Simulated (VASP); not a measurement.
# Li2Si (R-3m) in VASP: a series of runs

Runs on Li2Si. Level: PBEsol. Tasks: single point.

All numbers are computed with VASP 6.6.1; they aren't measurements. Logs are shortened: lines on timing, memory, paths and dates and some standing lists are left out, and cuts for length are marked.

## (1) Starting point

It takes space group R-3m (No. 166, trigonal). The conventional cell has a = 4.342 Å, b = 4.342 Å, c = 18.397 Å, α = 90.00°, β = 90.00°, γ = 120.00°. Li (site symmetry 3m) has 6 Si at 2.59 to 2.98 Å and 4 Li at 2.68 to 2.83 Å as nearest neighbours. Li (site symmetry 3m) is surrounded by 4 Si at 2.64 to 2.79 Å and 4 Li at 2.83 to 2.88 Å. Si (site symmetry 3m) has 1 Si at 2.26 Å and 3 Li at 2.59 Å as nearest neighbours.

The cell comes from a database or a generator and needn't be the stable form of this composition.

## (2) Single point, PBEsol

The input, INCAR:

```
PREC = Accurate ; ENCUT = 520
EDIFF = 1E-6 ; ISMEAR = -1
SIGMA = 0.1 ; LREAL = False
LASPH = True ; NELM = 80
ALGO = Normal ; ISIF = 2
LWAVE = False ; LCHARG = True
GGA = PS ; LELF = True
LVHAR = True ; NBANDS = 19
```

The input, KPOINTS:

```
regular mesh
0
Gamma
  6 6 6
```

The input, POSCAR:

```
Li2Si
1.0
    2.1709700000      1.2534100000      6.1324300000
   -2.1709700000      1.2534100000      6.1324300000
    0.0000000000     -2.5068200000      6.1324300000
Li Si
4 2
Direct
    0.3590000000      0.3590000000      0.3590000000
    0.6410000000      0.6410000000      0.6410000000
    0.7949500000      0.7949500000      0.7949500000
    0.2050500000      0.2050500000      0.2050500000
    0.0614700000      0.0614700000      0.0614700000
    0.9385300000      0.9385300000      0.9385300000
```

Potentials or basis: VASP PAW PBE potentials, release 64 (Li_sv, Si).

Command:

```bash
cat potpaw_PBE.64/Li_sv/POTCAR potpaw_PBE.64/Si/POTCAR > POTCAR
mpirun -np 1 vasp_std > vasp.out
```

OUTCAR:

```text
PREC = Accurate
   ENCUT = 520
   EDIFF = 1E-6
   ISMEAR = -1
   LREAL = False
   LASPH = True
   NELM = 80
   ISIF = 2
   GGA = PS

 ion  position               nearest neighbor table
   1  0.359  0.359  0.359-   5 2.59   5 2.59   5 2.59
   2  0.641  0.641  0.641-   6 2.59   6 2.59   6 2.59
   3  0.795  0.795  0.795-   6 2.64   5 2.79   5 2.79   5 2.79
   4  0.205  0.205  0.205-   5 2.64   6 2.79   6 2.79   6 2.79
   5  0.061  0.061  0.061-   6 2.26   1 2.59   1 2.59   1 2.59   4 2.64   3 2.79   3 2.79   3 2.79

   6  0.939  0.939  0.939-   5 2.26   2 2.59   2 2.59   2 2.59   3 2.64   4 2.79   4 2.79   4 2.79

  LATTYP: Found a trigonal (rhomboedric) cell.
 ALAT       =     6.6250166093
 COS(alpha) =     0.7852349057

  Lattice vectors:

 A1 = (   2.1709700000,   1.2534100000,   6.1324300000)
 A2 = (  -2.1709700000,   1.2534100000,   6.1324300000)
 A3 = (   0.0000000000,  -2.5068200000,   6.1324300000)

Analysis of symmetry for initial positions (statically):
=====================================================================
 Subroutine PRICEL returns:
 Original cell was already a primitive cell.

 Routine SETGRP: Setting up the symmetry group for a
 trigonal (rhombohedral) supercell.

 Subroutine GETGRP returns: Found 12 space group operations
 (whereof 12 operations were pure point group operations)
 out of a pool of 12 trial point group operations.

The static configuration has the point symmetry D_3d.

Analysis of symmetry for dynamics (positions and initial velocities):
=====================================================================
 Subroutine PRICEL returns:
 Original cell was already a primitive cell.

 Routine SETGRP: Setting up the symmetry group for a
 trigonal (rhombohedral) supercell.

 Subroutine GETGRP returns: Found 12 space group operations
 (whereof 12 operations were pure point group operations)
 out of a pool of 12 trial point group operations.

The dynamic configuration has the point symmetry D_3d.

 Subroutine INISYM returns: Found 12 space group operations
 (whereof 12 operations are pure point group operations),
 and found     1 'primitive' translations

----------------------------------------------------------------------------------------

                                     Primitive cell

  volume of cell :     100.1223

  direct lattice vectors                    reciprocal lattice vectors
[... 99 lines left out ...]
   IBRION =     -1    ionic relax: 0-MD 1-quasi-New 2-CG
   NFREE  =      0    steps in history (QN), initial steepest desc. (CG)
   ISIF   =      2    stress and relaxation
   ISYM   =      2    0-nonsym 1-usesym 2-fastsym
   POTIM  = 0.5000    time-step for ionic-motion
   TEBEG  =    0.0;   TEEND  =   0.0 temperature during run
   PSTRESS=    0.0 pullay stress
   NELECT =      20.0000    total number of electrons
   NUPDOWN=      -1.0000    fix difference up-down
   EMIN   =  10.00;   EMAX   =-10.00  energy-range for DOS
   EFERMI =   0.00;   METHOD = LEGACY
   ISMEAR =    -1;   SIGMA  =   0.10  broadening in eV -4-tet -1-fermi 0-gaus
   EFERMI_NEDOS =   21; number of points for ismear=-14 and -15
   IALGO  =     38    algorithm
   IMIX   =      4    mixing-type and parameters
     AMIX     =   0.40;   BMIX     =  1.00
     AMIX_MAG =   1.60;   BMIX_MAG =  1.00
  volume/ion in A,a.u.               =      16.69       112.61
  Fermi-wavevector in a.u.,A,eV,Ry     =   0.956991  1.808451 12.460650  0.915832
  Thomas-Fermi vector in A             =   2.085969
   LORBIT       =      0    0 simple, 1 ext, 2 COOP (PROOUT), +10 PAW based schemes
   GGA     = PS    functional components
   LHFCALC =     F    Hartree Fock is set to
   AEXX    =    0.0000 exact exchange contribution
   IVDW    =     0    specifies the selected vdW correction
   LEPSILON=     F    determine dielectric tensor
   LRPA    =     F    only Hartree local field effects (RPA)
 non-spin polarized calculation
  energy-cutoff  :      520.00
  volume of cell :      100.12
 maximum number of plane-waves:      2711
 NGX is ok and might be reduce to    50
   NGX = 25   NGY = 25   NGZ = 25

 number of electron      20.0000005 magnetization

 Free energy of the ion-electron system (eV)
  ---------------------------------------------------
  ext. energy  EPLUGINS =         0.00000000
  ---------------------------------------------------
  free energy    TOTEN  =       -20.70750487 eV

  energy without entropy =      -20.68274326  energy(sigma->0) =      -20.69512406

 E-fermi :   3.0552     XC(G=0):  -8.4880

 val. band max:        2.7271862099   @ k =  -0.3333   0.5000   0.3333
 cond. band min:       3.1090027503   @ k =  -0.1667   0.3333   0.1667
 fundamental gap:      0.3818165404
 Fermi energy:         3.0551794004

 k-point     1 :       0.0000    0.0000    0.0000
  band No.  band energies     occupation
      1     -42.4607      2.00000
      2     -42.4410      2.00000
      3     -42.1861      2.00000
      4     -42.1446      2.00000
      5      -6.2384      2.00000
      6      -2.8274      2.00000
[... 505 lines left out ...]
      6      -2.4858      2.00000
[... 11 lines left out ...]
     18      10.0389      0.00000
     19      10.7941      0.00000

 [... further k-points ...]

------------------------ aborting loop because EDIFF is reached ----------------------------------------

  FORCE on cell =-STRESS in cart. coord.  units (eV):
  Direction    XX          YY          ZZ          XY          YZ          ZX
  --------------------------------------------------------------------------------------
  -------------------------------------------------------------------------------------
  Total       -0.2835716     -0.2835715     -0.2698853      0.0000000      0.0000000      0.0000000
  in kB       -4.5377697     -4.5377689     -4.3187599      0.0000000      0.0000000      0.0000000
  external PRESSURE =      -4.4647662 kB  Pullay stress =       0.0000000 kB

 VOLUME and BASIS-vectors are now :
 -----------------------------------------------------------------------------
  energy-cutoff  :      520.00
  volume of cell :      100.12
      direct lattice vectors                 reciprocal lattice vectors
     2.170970000  1.253410000  6.132430000     0.230311796  0.132970590  0.054355832
    -2.170970000  1.253410000  6.132430000    -0.230311796  0.132970590  0.054355832
     0.000000000 -2.506820000  6.132430000     0.000000000 -0.265941179  0.054355832

 POSITION                                       TOTAL-FORCE (eV/Angst)
 -----------------------------------------------------------------------------------
      0.00000      0.00000      6.60463         0.000000      0.000000     -0.092459
      0.00000      0.00000     11.79266         0.000000     -0.000000      0.092459
      0.00000      0.00000     14.62493         0.000000     -0.000000     -0.018986
      0.00000      0.00000      3.77236         0.000000     -0.000000      0.018986
      0.00000      0.00000      1.13088         0.000000      0.000000      0.152450
      0.00000      0.00000     17.26641         0.000000     -0.000000     -0.152450
 -----------------------------------------------------------------------------------
    total drift:                                0.000000      0.000000     -0.000000

  FREE ENERGIE OF THE ION-ELECTRON SYSTEM (eV)
  ---------------------------------------------------
  free  energy   TOTEN  =       -20.7075048652 eV

  energy  without entropy=      -20.6827432564  energy(sigma->0) =      -20.69512406
```

Wall time 2.3 min (1 thread of AMD EPYC 7R13 (Zen 3), shared host); peak memory 0.3 GiB.

Results:

```
Free energy            : -20.7075 eV
Largest force          : 0.152 eV/Å
Band gap on the k mesh : none (metal or under the smearing width)
```

Forces in eV/Å, atoms in the order of the input:
```
Li   0.000  0.000 -0.092
Li   0.000  0.000  0.092
Li   0.000  0.000 -0.019
Li   0.000  0.000  0.019
Si   0.000  0.000  0.152
Si   0.000  0.000 -0.152
```

Caveat: the cutoff is under 1.25 times the usual one of these potentials, so pressure, stress and relaxed cells hold a basis-set (Pulay) error; the PAW data sets were made with another functional, which shifts forces and pressure a little.

## (3) Single point, PBEsol

The input, INCAR:

```
SYSTEM = Li2Si
  PREC = Accurate
  ENCUT = 520
  EDIFF = 1E-6
  ISMEAR = -1
  SIGMA = 0.1
  LREAL = .FALSE.
  LASPH = .TRUE.
  NELM = 60
  ALGO = Normal
  ISIF = 2
  LWAVE = .FALSE.
  LCHARG = .TRUE.
  GGA = PS
  LELF = .TRUE.
  LVHAR = .TRUE.
  NBANDS = 19
```

The input, KPOINTS:

```
Automatic mesh
0
G
  6 6 6
  0 0 0
```

POSCAR is that of step 2.

Potentials or basis: VASP PAW PBE potentials, release 64 (Li_sv, Si).

Command:

```bash
cat potpaw_PBE.64/Li_sv/POTCAR potpaw_PBE.64/Si/POTCAR > POTCAR
mpirun -np 1 vasp_std > vasp.out
```

It took 2 min on 1 thread of AMD EPYC 7R13 (Zen 3), shared host; peak memory 0.3 GiB.

Results (log left out):

* Free energy: -20.7075 eV
* Largest force: 0.152 eV/Å
* Band gap on the k mesh: none (metal or under the smearing width)

Forces on the atoms (eV/Å):
```
Li   0.000  0.000 -0.092
Li   0.000  0.000  0.092
Li   0.000  0.000 -0.019
Li   0.000  0.000  0.019
Si   0.000  0.000  0.152
Si   0.000  0.000 -0.152
```

Levels at points of the mesh, in eV from the Fermi level:
```
           k point  band 7  band 8  band 9  band 10  band 11  band 12  band 13  band 14
(0.00, 0.00, 0.00)   -3.35   -0.65   -0.65     1.58     1.58     2.43     2.73     2.73
(0.50, 0.00, 0.00)   -3.76   -2.26   -1.83    -1.19     0.28     1.49     2.46     3.64
(0.50, 0.50, 0.00)   -3.54   -2.42   -2.08    -1.09     1.39     2.09     2.22     3.73
(0.50, 0.50, 0.50)   -1.54   -0.80   -0.80     0.95     2.15     2.15     2.78     2.81
```

Caveat: the cutoff is under 1.25 times the usual one of these potentials, so pressure, stress and relaxed cells hold a basis-set (Pulay) error; the PAW data sets were made with another functional, which shifts forces and pressure a little.
